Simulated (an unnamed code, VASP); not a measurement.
# EuS in two plane-wave programs, part 2 of 3

One calculation is typed for both programs; each brings its own data sets and cutoff. How far apart do they land?

VASP 6.6.1 and the unnamed code.

So far: The starting structure; VASP: single point, PBEsol, DFT+U.

The database entry behind the starting cell differs from later determinations by our own check (0.1 to 0.3 % short, probably kX units), so it need not match the best structure at ambient conditions.

## 3. The unnamed code: single point, PBEsol, DFT+U

Level of this step: the unnamed code beside VASP: Kohn-Sham DFT, plane waves, PBEsol, DFT+U (unnamed code).

The unnamed code runs on its default PAW (the set named soft_2) files.

The same cell, functional, mesh and smearing now go to the unnamed code, which takes its cutoff from its data sets.

The input, input.yaml:

```yaml
crystal:
  lattice:
    - [0.0, 2.9785, 2.9785]
    - [2.9785, 0.0, 2.9785]
    - [2.9785, 2.9785, 0.0]
  atoms:
    - { symbol: Eu, position: [0.0, 0.0, 0.0], spin: 7.0 }
    - { symbol: S, position: [0.5, 0.5, 0.5] }
hamiltonian:
  xc: pbesol
  pseudopotentials: { kind: paw }
  hubbard: { sites: [{ species: Eu, l: f, u_eff: 7.0 }] }
magnetization:
  spin_polarized: true
kpoints:
  mp_grid: { grid: [7, 7, 7] }
scf:
  occupations: { method: gaussian, width: 0.05 }
  n_extra_bands: 9
output:
  forces: true
  stress: true
  eigenvalues: true
```

Run with:

```sh
dft run input.yaml --threads 2 --pin off --max-ram 4608MiB --backend cpu --events-out ev --progress --plain --runs-dir out
```

Numbers of over 12 decimals in the logs are rounded to 6 here.

Log:

```text
Eu: projections on atomic orbitals take those of the free atom [Kr 4d10] 4f7 5s2 5p6 5d0 6s2, of charge +0.00 (hamiltonian.pseudopotentials.projection_atoms); the dataset's partial waves leave at most 1.0e-3 of an orbital's norm unspanned inside its sphere
S: projections on atomic orbitals take those of the free atom [Ne] 3s2 3p4, of charge +0.00 (hamiltonian.pseudopotentials.projection_atoms); the dataset's partial waves leave at most 1.6e-7 of an orbital's norm unspanned inside its sphere
scf.n_extra_bands = 9 over 12 filled bands (N_el = 23.0): the run solves 21 bands
Engine: dft, aarch64-unknown-linux-gnu
Pseudopotentials: kind: paw
Pseudopotential: Eu, paw, valence charge 17, recommended cutoff 420 eV (normal), Eu.paw
Pseudopotential: S, paw, valence charge 6, recommended cutoff 420 eV (normal), S.paw
Functional definition: PBEsol
  exchange = pbesol_x
  correlation = pbesol_c
Crystal: 2 atoms, lattice volume = 52.847 Å³
Basis set: ecut = 420 eV, 1037 PW (Γ), exchange–correlation on 60×60×60 points (8 copies of the dense FFT grid, shifted against one another)
Bands: 22, of which v1, the nominal top of the filled ones, is band 12 counted from 1 (11 counted from 0)
Symmetry: 48 space group operations
Space group: Fm-3m (ITA 225), of the structure as read, at distance tolerance 3.8e-5 Å
Magnetic group: BNS 225.116 (UNI 1618), of the structure as read, at distance tolerance 3.8e-5 Å
k-points: 20 of 343
Non-local potential: Eu, projectors of the file, l = 0: 3, l = 1: 2, l = 2: 2, l = 3: 3
Non-local potential: S, projectors of the file, l = 0: 2, l = 1: 2, l = 2: 2
PAW form: soft (Blöchl's): semilocal exchange-correlation on the pseudo side does not see the compensation charge
PAW frozen core: Eu, regenerated for the run's functional, and the local potential with it (the file was generated under x = pbe(κ = 0.804, μ = 0.219515), c = pbe(β = 0.066725))
PAW frozen core: S, regenerated for the run's functional, and the local potential with it (the file was generated under x = pbe(κ = 0.804, μ = 0.219515), c = pbe(β = 0.066725))
PAW one-centre angular grid: Eu, 590 points (default); XC on 64 Gauss nodes
PAW one-centre angular grid: S, 110 points (default); XC on 64 Gauss nodes
Initial density: superposition of atomic densities (chi_scale 0.1, normalization cell)
Initial wavefunctions: pseudopotential atomic-orbital guess
Functional: x = pbesol(κ = 0.804, μ = 0.123457), c = pbesol(β = 0.046)
SCF iter   1: F=—  HF=-9551.612901 eV  |F-HF|=—  |Δ(HF+E_count)|=         —  Δρ=5.68e-2 (↑5.68e-2 ↓3.33e-2)  dr2=2.02e0  dr2_m=5.34e-1  M=7.000 μB ∫|m|=7.084 μB  β_m=0.30  ethr=3.10e-3  ⟨swp⟩=6.0  Hψ=4392  notcnv=0  defer=3
preconditioner: auto → none  [insulator: Δε(μ)=0.406 eV  Ē_g=14.910 eV  σ=0.050 eV  W_gap=0.98  n_scr=14 (ndim 8)  ℏωp=23.4 eV  f_vac=0.000  D(μ)=0.02/eV (n_scr^D=0)  ε∞_Penn≈3.5]
SCF iter   2: F=—  HF=-9552.129437 eV  |F-HF|=—  |Δ(HF+E_count)|=   5.17e-1  Δρ=2.84e-2 (↑2.84e-2 ↓1.95e-2)  dr2=3.01e-1  dr2_m=2.04e-1  M=7.000 μB ∫|m|=7.099 μB  β_m=0.39  ethr=3.10e-3  ⟨swp⟩=3.0  Hψ=2265  notcnv=0
SCF iter   3: F=—  HF=-9552.956704 eV  |F-HF|=—  |Δ(HF+E_count)|=   8.27e-1  Δρ=1.45e-2 (↑1.45e-2 ↓8.48e-3)  dr2=5.04e-2  dr2_m=4.98e-2  M=7.000 μB ∫|m|=7.124 μB  β_m=0.60  ethr=1.31e-3  ⟨swp⟩=2.9  Hψ=1831  notcnv=0
SCF iter   4: F=—  HF=-9553.397944 eV  |F-HF|=—  |Δ(HF+E_count)|=   4.41e-1  Δρ=3.47e-3 (↑3.47e-3 ↓2.11e-3)  dr2=8.05e-3  dr2_m=2.23e-3  M=7.000 μB ∫|m|=7.146 μB  β_m=0.64  ethr=2.19e-4  ⟨swp⟩=3.4  Hψ=2075  notcnv=0
SCF iter   5: F=—  HF=-9553.406310 eV  |F-HF|=—  |Δ(HF+E_count)|=   8.37e-3  Δρ=2.29e-3 (↑2.29e-3 ↓7.94e-4)  dr2=2.95e-3  dr2_m=8.51e-4  M=7.000 μB ∫|m|=7.148 μB  β_m=0.66  ethr=3.50e-5  ⟨swp⟩=2.4  Hψ=1788  notcnv=0
SCF iter   6: F=—  HF=-9553.407025 eV  |F-HF|=—  |Δ(HF+E_count)|=   7.15e-4  Δρ=4.26e-4 (↑4.26e-4 ↓9.70e-5)  dr2=1.12e-4  dr2_m=2.26e-5  M=7.000 μB ∫|m|=7.143 μB  β_m=0.71  ethr=1.28e-5  ⟨swp⟩=2.4  Hψ=1791  notcnv=0
SCF iter   7: F=—  HF=-9553.406992 eV  |F-HF|=—  |Δ(HF+E_count)|=   3.27e-5  Δρ=3.59e-5 (↑3.59e-5 ↓3.49e-5)  dr2=2.86e-7  dr2_m=5.55e-7  M=7.000 μB ∫|m|=7.143 μB  β_m=0.84  ethr=4.88e-7  ⟨swp⟩=2.0  Hψ=1600  notcnv=0
Bands: 21, of which v1, the nominal top of the filled ones, is band 12 counted from 1 (11 counted from 0)
Initial density: handed on by an earlier stage of this run
iter 1 solved again at ethr=9.94e-10 eV; its pass at ethr=4.35e-6 eV (dr2=2.29e-7 eV) is discarded
SCF iter   1: F=—  HF=-9553.406997 eV  |F-HF|=—  |Δ(HF+E_count)|=         —  Δρ=6.61e-5 (↑6.61e-5 ↓3.56e-5)  dr2=2.14e-6  dr2_m=9.51e-7  M=7.000 μB ∫|m|=7.143 μB  ethr=9.94e-10  ⟨swp⟩=3.0  Hψ=7642  notcnv=0
iteration 1: the SCF starts in the orbital order of the open f shells that the search before it chose, by its bands or by converging an SCF in each of two, with that order's moments; no other order was found more than 0.2 meV higher (one found slightly lower counts as degenerate)
preconditioner: auto → none  [insulator: Δε(μ)=0.859 eV  Ē_g=14.258 eV  σ=0.050 eV  W_gap=1.00  n_scr=14 (ndim 8)  ℏωp=23.4 eV  f_vac=0.000  D(μ)=0.00/eV (n_scr^D=0)  ε∞_Penn≈3.7]
SCF iter   2: F=—  HF=-9553.407001 eV  |F-HF|=—  |Δ(HF+E_count)|=   4.04e-6  Δρ=1.09e-4 (↑1.09e-4 ↓2.73e-5)  dr2=8.42e-6  dr2_m=1.07e-6  M=7.000 μB ∫|m|=7.142 μB  β_m=0.30  ethr=9.94e-10  ⟨swp⟩=3.3  Hψ=1818  notcnv=0
iter 3 met the thresholds in force, and the SCF goes on: an eigenvalue changes by 0.53 meV, over its tolerance of 0.50 meV (output.eigenvalues, Limitations)
SCF iter   3: F=-9553.406997 eV  HF=-9553.406997 eV  |F-HF|=1.67e-8  |Δ(HF+E_count)|=   3.37e-6  Δρ=1.03e-5 (↑1.03e-5 ↓5.27e-6)  dr2=3.29e-8  dr2_m=2.50e-8  M=7.000 μB ∫|m|=7.142 μB  β_m=0.30  ethr=4.35e-10  ⟨swp⟩=4.8  Hψ=4615  notcnv=0
SCF iter   4: F=-9553.406997 eV  HF=-9553.406997 eV  |F-HF|=2.12e-8  |Δ(HF+E_count)|=   1.27e-8  Δρ=6.24e-6 (↑6.24e-6 ↓4.87e-6)  dr2=3.78e-9  dr2_m=1.43e-8  M=7.000 μB ∫|m|=7.142 μB  ethr=1.43e-10  ⟨swp⟩=2.0  Hψ=2419  notcnv=0
SCF 1 converged in 4 iterations: F = -9553.406997 eV  dr2 = 3.78e-9
  greatest PAW one-centre occupation: 1.000 electrons in one spin orbital (limit 2), on the Eu atom at site 0 (counted from 0), in its partial waves of l = 0
SCF converged after 11 iterations (7 of them in the search for the orbital order of the open f shells)
an eigenvalue changed by more than its tolerance at an iteration that met the thresholds in force, so the SCF went on 1 time: the last check found none over its tolerance
Magnetization: 7.0000 μB (15.0000 up, 8.0000 down)
Absolute magnetization: 7.1419 μB (∫|ρ↑−ρ↓|, with the PAW one-centre terms)
Spin contamination: 0.0093 ħ² per cell (⟨S²⟩ above its minimum at these occupations)
Per-site moments (μB) at R_I (Å): [(6.865299, 1.22863125), (-0.067315, 1.22863125)]
Free energy (F): -9553.406997 eV
Harris-Foulkes:  -9553.406997 eV  (|F-HF|=2.12e-8)
Internal energy: -9553.406997 eV  (E = F + TS)
E sigma→0 (E₀):  -9553.406997 eV
Fermi energy:    9.084101 eV
--- Per-component energies (eV) ---
  E_band       = -24.168017
  E_kinetic    = 457.791084
  E_local      = -2167.723430  (includes V_loc(G=0)·N_el)
  E_nonlocal   = 511.673049
  E_hartree    = 861.353874
  E_xc         = -271.913415
  E_vxc        = -289.597305  (∫ρ·V_xc dr)
  E_hubbard    = 0.136755  (on-site DFT+U / exact-exchange correction)
  E_vhub       = -24.176578  (the Hubbard potential's part of the band-sum identity)
  E_paw        = -6875.729013  (= ΣΔE_a)
  E_vpaw       = -234.839917  (= ΣTr[D̂ρ^β])
  E_aug_tail   = 0.000001  (compensation charges beyond the density's cutoff)
  E_ewald      = -2069.644683
  E_core_change = 0.648780  (= ΣΔE_core)
  E_smearing   = -0.000000  (= −TS)
  E_closure    = 0.000000  (closes the sum)
  Σ components = -9553.406997   (vs F -9553.406997, Δ=0.00e0)
--- Forces (eV/Å), atoms counted from 1 ---
  atom   1  Eu    -0.00000000     0.00000000     0.00000000
  atom   2  S      0.00000000     0.00000000    -0.00000000
  max |Σ_I F_I| component: 3.35e-30 eV/Å
--- Stress (GPa, compression-positive) ---
       -1.866401       0.000000      -0.000000
       -0.000000      -1.866401      -0.000000
        0.000000       0.000000      -1.866401
  P = ⅓ Tr σ = -1.8664 GPa (-18.664 kbar)
--- Band table (eV; the first three rows and the last of 40) ---
  k-point 0 ↑: bands = [... 8 lower, 7.1613, 7.3728, 7.3728, 7.3728, 8.6611, 8.6611, 8.6611, 11.0281, ... 5 higher]
  k-point 1 ↑: bands = [... 8 lower, 7.1794, 7.3421, 7.3421, 7.3738, 8.0771, 8.2729, 8.2729, 11.4028, ... 5 higher]
  k-point 2 ↑: bands = [... 8 lower, 7.2110, 7.2787, 7.2787, 7.3761, 7.5553, 7.6868, 7.6868, 11.8491, ... 5 higher]
  k-point 19 ↓: bands = [... 8 lower, 12.1373, 13.2302, 14.8025, 15.3498, 16.0406, 17.6364, 18.3845, 18.6233, ... 5 higher]
Occupation matrices written to <dir>
```

It took 14 s on 2 threads of Arm Neoverse N1, shared host; peak memory 0.37 GiB; 17 s of CPU time.

The run ends at a pressure of -1.87 GPa.

## 4. Differences

Known differences besides the PAW data sets themselves: U acts on the PAW sphere in VASP and on atomic orbitals in the unnamed code, so only states and trends compare; the cutoff is 420 eV in the unnamed code and 450 eV in VASP; the unnamed code makes its cores anew for this functional, VASP keeps those of its PBE data sets; site moments are counted in spheres of each program's own size. Total energies have different zeros and are not compared.

Compared:

```tsv
quantity	unnamed code	VASP	difference
pressure (GPa)	-1.87	-1.69	-0.18
gap on the k mesh (eV)	0.848	0.612	+0.236
total moment (μB)	7.00	7.00	0.00
moment on Eu1 (μB)	6.87	6.74	+0.12
moment on S2 (μB)	-0.07	-0.06	0.00
```

The unnamed code's pressure holds a Pulay correction of 0.07 GPa; VASP's holds none.

## 5. VASP: single point, PBEsol, DFT+U

With cell and atoms fixed, the geometry can't cause a difference; cores, projectors, grids and the points listed under the comparison can. The cell compared in this pair holds 49.24 Å³, against 52.85 Å³ for the pair before.

The input, INCAR:

```
SYSTEM = EuS
PREC = Accurate
ENCUT = 450
EDIFF = 1E-06
NELM = 150
ISMEAR = 0
SIGMA = 0.05
LREAL = .FALSE.
ALGO = Normal
GGA = PS
NBANDS = 22
ISPIN = 2
MAGMOM = 6.739 -0.065
LDAU = .TRUE.
LDAUTYPE = 2
LDAUL = 3 -1
LDAUU = 7 0
LDAUJ = 0 0
LDAUPRINT = 1
LASPH = .TRUE.
LMAXMIX = 6
AMIX = 0.2
BMIX = 1E-04
AMIX_MAG = 0.8
BMIX_MAG = 1E-04
LORBIT = 11
LWAVE = .FALSE.
LCHARG = .FALSE.
KPAR = 4
ISIF = 2
```

The input, POSCAR:

```
EuS
1.0
    0.0000000000      2.9091442046      2.9091442046
    2.9091442046      0.0000000000      2.9091442046
    2.9091442046      2.9091442046      0.0000000000
Eu S
1 1
Direct
    0.0000000000      0.0000000000      0.0000000000
    0.5000000000      0.5000000000      0.5000000000
```

The input, KPOINTS:

```
Automatic mesh
0
Gamma
7 7 7
0 0 0
```

Potentials, in the order of the species: Eu and S (PBE family, release 64).

Run with:

```sh
mpirun -np 4 vasp_std
```

Log:

```text
[banner, memory and clock lines left out]
running    4 mpi-ranks, on    1 nodes
[...]
[... a notice as in an earlier step ...]

 LDA part: xc-table for (Slater+PW92), standard interpolation
 POSCAR, INCAR and KPOINTS ok, starting setup
[...]
entering main loop
       N       E                     dE             d eps       ncg     rms          rms(c)
DAV:   1     0.141682182319E+03    0.14168E+03   -0.77648E+03  2380   0.379E+03
DAV:   2     0.792025379560E+01   -0.13376E+03   -0.11716E+03  2398   0.377E+02
DAV:   3    -0.103571237124E+02   -0.18277E+02   -0.17992E+02  2526   0.103E+02
DAV:   4    -0.127815064211E+02   -0.24244E+01   -0.24123E+01  3370   0.238E+01
[...]
DAV:  13    -0.195761697619E+02    0.40065E-05   -0.16723E-04  3222   0.140E-01    0.164E-01
DAV:  14    -0.195761751511E+02   -0.53892E-05   -0.20671E-05  3082   0.549E-02    0.110E-01
DAV:  15    -0.195761761052E+02   -0.95407E-06   -0.59684E-06  2650   0.464E-02
   1 F= -.19576176E+02 E0= -.19576175E+02  d E =-.203538E-05  mag=     7.0000
```

OUTCAR, selected parts (step 5):

```text
  Total        0.6776938      0.6776938      0.6776938      0.0000000      0.0000000      0.0000000
  in kB       22.0504953     22.0504953     22.0504953      0.0000000      0.0000000      0.0000000
  external PRESSURE =      22.0504953 kB  Pullay stress =       0.0000000 kB

 POSITION                                       TOTAL-FORCE (eV/Angst)
 -----------------------------------------------------------------------------------
      0.00000      0.00000      0.00000         0.000000      0.000000      0.000000
      2.90914      2.90914      2.90914         0.000000      0.000000     -0.000000
 -----------------------------------------------------------------------------------
    total drift:                               -0.000000      0.000000      0.000000

  FREE ENERGIE OF THE ION-ELECTRON SYSTEM (eV)
  ---------------------------------------------------
  free  energy   TOTEN  =       -19.5761761052 eV

  energy  without entropy=      -19.5761740698  energy(sigma->0) =      -19.57617509

 magnetization (x)
# of ion       s       p       d       f       tot
--------------------------------------------------
    1       -0.013  -0.104   0.051   6.800   6.734
    2       -0.007  -0.061   0.000   0.000  -0.068
--------------------------------------------------
tot         -0.020  -0.165   0.051   6.800   6.666

[... 3 further parts left out ...]
[key lines of the parts left out:]
E-fermi :   3.6174
```

The run ends at a pressure of 2.21 GPa.

## 6. The unnamed code: single point, PBEsol, DFT+U

The same cell, functional, mesh and smearing now go to the unnamed code, which takes its cutoff from its data sets.

The cell is a member of a volume series, scaled by 0.96 from a relaxed one, so a pressure remains.

input.yaml, the sections that differ from step 3:

```yaml
crystal:
  lattice:
    - [0.0, 2.9091442046, 2.9091442046]
    - [2.9091442046, 0.0, 2.9091442046]
    - [2.9091442046, 2.9091442046, 0.0]
  atoms:
    - { symbol: Eu, position: [0.0, 0.0, 0.0], spin: 6.739 }
    - { symbol: S, position: [0.5, 0.5, 0.5], spin: -0.065 }
output:
  forces: true
  stress: true
  eigenvalues: true
  write_density: true
  write_potential: true
  elf: true
  volumetric_format: npy
# hamiltonian, magnetization, kpoints, scf: as in step 3
```

Run with:

```sh
dft run input.yaml --threads 2 --pin off --max-ram 4608MiB --backend cpu --events-out ev --progress --plain --runs-dir out
```

Log:

```text
[...]
Crystal: 2 atoms, lattice volume = 49.241 Å³
Basis set: ecut = 420 eV, 941 PW (Γ), exchange–correlation on 60×60×60 points (8 copies of the dense FFT grid, shifted against one another)
Bands: 22, of which v1, the nominal top of the filled ones, is band 12 counted from 1 (11 counted from 0)
Symmetry: 48 space group operations
[...]
k-point 1 ↑: bands = [... 8 lower, 8.1603, 8.3540, 8.3540, 8.3930, 9.1114, 9.2795, 9.2795, 12.3288, ... 5 higher]
  k-point 2 ↑: bands = [... 8 lower, 8.1945, 8.2782, 8.2782, 8.3956, 8.5786, 8.6735, 8.6735, 12.8076, ... 5 higher]
  k-point 19 ↓: bands = [... 8 lower, 13.0126, 14.1854, 15.9677, 16.5893, 17.2192, 19.0566, 19.4725, 19.6648, ... 5 higher]
Occupation matrices written to <dir>
[key lines of the parts left out:]
SCF converged after 11 iterations (7 of them in the search for the orbital order of the open f shells)
Magnetization: 7.0000 μB (15.0000 up, 8.0000 down)
Free energy (F): -9553.407850 eV
Fermi energy:    9.951542 eV
P = ⅓ Tr σ = 2.0337 GPa (20.337 kbar)
```

The job ended after 13 s (2 threads; peak memory 0.37 GiB).

The run ends at a pressure of 2.03 GPa.

[end of part 2 of 3]

[Lines on the potential files, build, host, timing and source positions are cut from VASP's logs without a mark.]

[Logs are printed without paths, hosts, clocks, repeated set-up lines and the standing remarks that a program may print on its own settings, such as how far it seeks lower states.]

[Hosts, paths, dates, database ids (printed as entryN), source tags and the programs' standing remarks are cut or masked in the printed files.]
